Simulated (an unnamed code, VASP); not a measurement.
## Cross-check of ZnTePbO between VASP and the unnamed code

Aim: how closely do two programs agree when they are given the same cell, functional and k mesh? The cell is invented: As first built, before any earlier steps moved the atoms (in the runner's words): it takes the ZnCdTe2 structure with some of its atoms replaced by other elements, volume scaled by an estimate. It may not be a known or stable phase. The cell is taken from a series of VASP runs on this material, whose earlier steps may have relaxed, scaled or displaced it; both programs get it as it stands.

Program: the unnamed code. Level of theory: plane waves, with VASP 6.6.1 beside it; relaxation of cell and atoms at BLYP. Results are calculated unless marked as measured.

## Step 1: Set-up

Symmetry: R3m, No. 160, trigonal system. Conventional cell: a = 4.337 Å, b = 4.337 Å, c = 20.292 Å, α = 90.00°, β = 90.00°, γ = 120.00°. Pb has 3 O at 2.55 Å and 1 Te at 3.25 Å nearest. Nearest to Te lie 3 Zn at 2.71 Å and 1 Pb at 3.25 Å. Zn has 1 O at 2.01 Å and 3 Te at 2.71 Å nearest. Nearest to O lie 1 Zn at 2.01 Å and 3 Pb at 2.55 Å. As first built, before any earlier steps moved the atoms (in the runner's words): sites of the ZnCdTe2 structure (space group 160) filled with other elements, volume scaled by an estimate. Farther neighbours and most contacts between anions are not listed.

As a file:

```cif
data_structure
_symmetry_space_group_name_H-M 'P 1'
_symmetry_Int_Tables_number 1
_cell_length_a 7.2125
_cell_length_b 7.2125
_cell_length_c 7.2125
_cell_angle_alpha 34.993
_cell_angle_beta 34.993
_cell_angle_gamma 34.993
_cell_volume 110.17
loop_
_atom_site_label
_atom_site_type_symbol
_atom_site_fract_x
_atom_site_fract_y
_atom_site_fract_z
_atom_site_occupancy
Pb1 Pb 0.02432 0.02432 0.02432 1
Te2 Te 0.86409 0.86409 0.86409 1
Zn3 Zn 0.48023 0.48023 0.48023 1
O4 O 0.38136 0.38136 0.38136 1
```

## Step 2: VASP: relaxation of cell and atoms, BLYP

The relaxed volume is the usual yardstick between codes: its relative difference is about their pressure difference at one cell divided by the bulk modulus.

Lines of VASP's logs that name or quote its potential files are left out.

Contents of INCAR:

```
SYSTEM = ZnTePbO
PREC = Accurate
ENCUT = 520
EDIFF = 1E-06
NELM = 100
ISMEAR = -1
SIGMA = 0.05
LREAL = .FALSE.
ALGO = Normal
GGA = B5
ALDAX = 1
AGGAX = 1
AGGAC = 1
ALDAC = 0
NBANDS = 25
LORBIT = 11
LWAVE = .FALSE.
LCHARG = .FALSE.
KPAR = 2
IBRION = 2
NSW = 60
ISIF = 3
EDIFFG = -0.01
```

Contents of POSCAR:

```
ZnTePbO
1.0
    2.1684166011      1.2519359251      6.7639421288
   -2.1684166011      1.2519359251      6.7639421288
    0.0000000000     -2.5038718503      6.7639421288
Pb Te Zn O
1 1 1 1
Direct
    0.0243179442      0.0243179442      0.0243179442
    0.8640905081      0.8640905081      0.8640905081
    0.4802301771      0.4802301771      0.4802301771
    0.3813613705      0.3813613705      0.3813613705
```

Contents of KPOINTS:

```
Automatic mesh
0
Gamma
6 6 6
0 0 0
```

PAW data sets: Pb_d, Te, Zn and O (PBE family, release 64).

Command:

```
mpirun -np 2 vasp_std
```

Numbers of over 12 decimals in the logs are rounded to 6 here.

The program printed:

```text
[banner, memory and clock lines left out]
running    2 mpi-ranks, on    1 nodes
 distrk:  each k-point on    1 cores,    2 groups
 distr:  one band on    1 cores,    1 groups

 POSCAR found type information on POSCAR PbTeZnO
 POSCAR found :  4 types and       4 ions
|                                                                             |
|               ----> ADVICE to this user running VASP <----                  |
|                                                                             |
|     You enforced a specific xc type in the INCAR file but a different       |
|     [... a line on the potential file left out ...]
|     I HOPE YOU KNOW WHAT YOU ARE DOING!                                     |
|                                                                             |

 LDA part: xc-table for (Slater(with rela. corr.)+VWN5), standard interpolation
 POSCAR, INCAR and KPOINTS ok, starting setup
 FFT: planning ... GRIDC
 FFT: planning ... GRID_SOFT
 FFT: planning ... GRID
 WAVECAR not read
 entering main loop
       N       E                     dE             d eps       ncg     rms          rms(c)
DAV:   1     0.322654153912E+03    0.32265E+03   -0.16952E+04  1600   0.162E+03
DAV:   2     0.240309153505E+02   -0.29862E+03   -0.29021E+03  1626   0.384E+02
DAV:   3    -0.156891618805E+02   -0.39720E+02   -0.39173E+02  2177   0.141E+02
DAV:   4    -0.171624012368E+02   -0.14732E+01   -0.14695E+01  1757   0.305E+01
DAV:   5    -0.172055219517E+02   -0.43121E-01   -0.43111E-01  2216   0.536E+00    0.109E+01
DAV:   6    -0.141584208837E+02    0.30471E+01   -0.13592E+01  2481   0.575E+01    0.660E+00
DAV:   7    -0.139349849503E+02    0.22344E+00   -0.43296E+00  1621   0.132E+01    0.321E+00
DAV:   8    -0.139295255888E+02    0.54594E-02   -0.85331E-01  1700   0.580E+00    0.134E+00
DAV:   9    -0.139195842874E+02    0.99413E-02   -0.77561E-02  2223   0.301E+00    0.485E-01
DAV:  10    -0.139215783834E+02   -0.19941E-02   -0.24407E-02  2094   0.161E+00    0.271E-01
DAV:  11    -0.139207808024E+02    0.79758E-03   -0.47430E-03  2375   0.572E-01    0.851E-02
DAV:  12    -0.139209399805E+02   -0.15918E-03   -0.16665E-03  1646   0.232E-01    0.663E-02
DAV:  13    -0.139209111617E+02    0.28819E-04   -0.62927E-05  2329   0.608E-02    0.433E-02
DAV:  14    -0.139208990116E+02    0.12150E-04   -0.47457E-05  1777   0.479E-02    0.150E-02
DAV:  15    -0.139208976922E+02    0.13194E-05   -0.86565E-06  2077   0.210E-02    0.383E-03
DAV:  16    -0.139208976358E+02    0.56436E-07   -0.93512E-07   838   0.593E-03
   1 F= -.13920898E+02 E0= -.13920898E+02  d E =-.139209E+02
 curvature:   0.00 expect dE= 0.000E+00 dE for cont linesearch  0.000E+00
 trial: gam= 0.00000 g(F)=  0.212E-04 g(S)=  0.239E-04 ort = 0.000E+00 (trialstep = 0.100E+01)
 search vector abs. value=  0.451E-04
 bond charge predicted
       N       E                     dE             d eps       ncg     rms          rms(c)
DAV:   1    -0.139212011099E+02   -0.30342E-03   -0.12189E-02  1784   0.137E+00    0.116E-01
DAV:   2    -0.139209777656E+02    0.22334E-03   -0.14576E-03  1921   0.529E-01    0.451E-02
DAV:   3    -0.139209397130E+02    0.38053E-04   -0.15851E-04  2415   0.162E-01    0.248E-02
DAV:   4    -0.139209294788E+02    0.10234E-04   -0.38138E-05  1908   0.594E-02    0.928E-03
DAV:   5    -0.139209279592E+02    0.15195E-05   -0.34814E-06  1686   0.208E-02    0.465E-03
DAV:   6    -0.139209272205E+02    0.73870E-06   -0.89196E-07   820   0.106E-02
   2 F= -.13920927E+02 E0= -.13920927E+02  d E =-.295848E-04
 trial-energy change:   -0.000030  1 .order   -0.000024   -0.000045   -0.000003
 step:   1.0446(harm=  1.0803)  dis= 0.00053  next Energy=   -13.920927 (dE=-0.297E-04)
 reached required accuracy - stopping structural energy minimisation
```

OUTCAR, selected parts (step 2):

```text
ion  position               nearest neighbor table
   1  0.024  0.024  0.024-   4 2.55   4 2.55   4 2.55   2 3.25   3 3.53   3 3.53   3 3.53
   2  0.864  0.864  0.864-   3 2.71   3 2.71   3 2.71   1 3.25
   3  0.480  0.480  0.480-   4 2.01   2 2.71   2 2.71   2 2.71   1 3.53   1 3.53   1 3.53
   4  0.381  0.381  0.381-   3 2.01   1 2.55   1 2.55   1 2.55

  LATTYP: Found a trigonal (rhomboedric) cell.
 ALAT       =     7.2125090806
 COS(alpha) =     0.8192231956

 Subroutine GETGRP returns: Found  6 space group operations
 (whereof  6 operations were pure point group operations)

The static configuration has the point symmetry C_3v.

 Found     32 irreducible k-points:

   k-points           NKPTS =     32   k-points in BZ     NKDIM =     32   number of bands    NBANDS=     25

   dimension x,y,z NGX =    54 NGY =   54 NGZ =   54
   dimension x,y,z NGXF=   108 NGYF=  108 NGZF=  108

   ENCUT  =  520.0 eV  38.22 Ry    6.18 a.u.  13.41 13.41 13.41*2*pi/ulx,y,z

   NELECT =      38.0000    total number of electrons

 k-points in reciprocal lattice and weights: Automatic mesh
   0.00000000  0.00000000  0.00000000       0.005
   0.16666667 -0.00000000 -0.00000000       0.028
   0.33333333 -0.00000000  0.00000000       0.028
   0.50000000 -0.00000000  0.00000000       0.014
   0.16666667  0.16666667 -0.00000000       0.028
   0.33333333  0.16666667 -0.00000000       0.056
   0.50000000  0.16666667  0.00000000       0.056
  -0.33333333  0.16666667 -0.00000000       0.056
  -0.16666667  0.16666667  0.00000000       0.028
[...]
-0.33333333  0.50000000  0.33333333       0.028
   0.50000000  0.50000000  0.50000000       0.005

 average (electrostatic) potential at core
       1 -94.2992       2 -90.3960       3 -35.4547       4 -71.3236

 E-fermi :   4.0712

 k-point     1 :       0.0000    0.0000    0.0000
  band No.  band energies     occupation
    ...
     15       0.9234      2.00000
     16       0.9234      2.00000
     17       2.2193      2.00000
     18       3.3679      2.00000
     19       3.3679      2.00000
     20       5.5254      0.00000
     21       7.0134      0.00000
     22       7.3502      0.00000
     23       7.3502      0.00000
     24       8.6974      0.00000
    ...

 k-point     2 :       0.1667   -0.0000   -0.0000
  band No.  band energies     occupation
    ...
     15       0.7793      2.00000
     16       1.0158      2.00000
     17       2.0635      2.00000
     18       2.2631      2.00000
     19       3.0579      2.00000
     20       6.2710      0.00000
     21       6.6176      0.00000
     22       7.0999      0.00000
     23       7.5246      0.00000
     24       8.6693      0.00000
    ...

 k-point     3 :       0.3333   -0.0000    0.0000
  band No.  band energies     occupation
    ...
     15       0.4280      2.00000
     16       0.5130      2.00000
     17       1.3401      2.00000
     18       2.4529      2.00000
     19       2.5541      2.00000
     20       5.5536      0.00000
     21       6.3956      0.00000
     22       6.8878      0.00000
     23       7.8280      0.00000
     24       8.9558      0.00000
    ...

  Total       -0.0097248     -0.0097248     -0.0058561      0.0000000      0.0000000      0.0000000
  in kB       -0.1413011     -0.1413011     -0.0850893      0.0000000      0.0000000      0.0000000
  external PRESSURE =      -0.1225639 kB  Pullay stress =       0.0000000 kB

  energy-cutoff  :      520.00
  volume of cell :      110.27
      direct lattice vectors                 reciprocal lattice vectors
     2.168847255  1.252184563  6.767036444     0.230537212  0.133100720  0.049258392
    -2.168847255  1.252184563  6.767036444    -0.230537212  0.133100720  0.049258392
     0.000000000 -2.504369126  6.767036444     0.000000000 -0.266201440  0.049258392

 POSITION                                       TOTAL-FORCE (eV/Angst)
 -----------------------------------------------------------------------------------
      0.00000     -0.00000      0.49419         0.000000     -0.000000      0.007667
      0.00000     -0.00000     17.54241         0.000000     -0.000000      0.004552
      0.00000     -0.00000      9.74903         0.000000      0.000000     -0.008786
      0.00000     -0.00000      7.74131         0.000000      0.000000     -0.003433
 -----------------------------------------------------------------------------------
    total drift:                                0.000000     -0.000000      0.001414

  FREE ENERGIE OF THE ION-ELECTRON SYSTEM (eV)
  ---------------------------------------------------
  free  energy   TOTEN  =       -13.9209272205 eV

  energy  without entropy=      -13.9209271481  energy(sigma->0) =      -13.92092718

 reached required accuracy - stopping structural energy minimisation

 total charge
# of ion       s       p       d       tot
------------------------------------------
    1        1.482   0.453   9.840  11.775
    2        1.369   2.059   0.019   3.446
    3        0.536   0.413   9.795  10.744
    4        1.571   3.320   0.000   4.891
--------------------------------------------------
tot          4.958   6.244  19.653  30.856

[... 3 further parts left out ...]
```

CONTCAR:

```
ZnTePbO
   1.00000000000000
     2.1688472545747137    1.2521845630095250    6.7670364439648099
    -2.1688472545747137    1.2521845630095250    6.7670364439648099
     0.0000000000000000   -2.5043691261191152    6.7670364439648178
  Pb              Te              Zn              O
     1     1     1     1
Direct
     0.0243430257947285    0.0243430257947285    0.0243430257947285
     0.8641109757063862    0.8641109757063862    0.8641109757063862
     0.4802215922075440    0.4802215922075440    0.4802215922075440
     0.3813244061913395    0.3813244061913395    0.3813244061913395
```

[end of part 1 of 2]

[Lines on the potential files, build, host, timing and source positions are cut from VASP's logs without a mark.]

[Logs are printed without paths, hosts, clocks, repeated set-up lines and the standing remarks that a program may print on its own settings, such as how far it seeks lower states.]

[Hosts, paths, dates, database ids (printed as entryN), source tags and the programs' standing remarks are cut or masked in the printed files.]
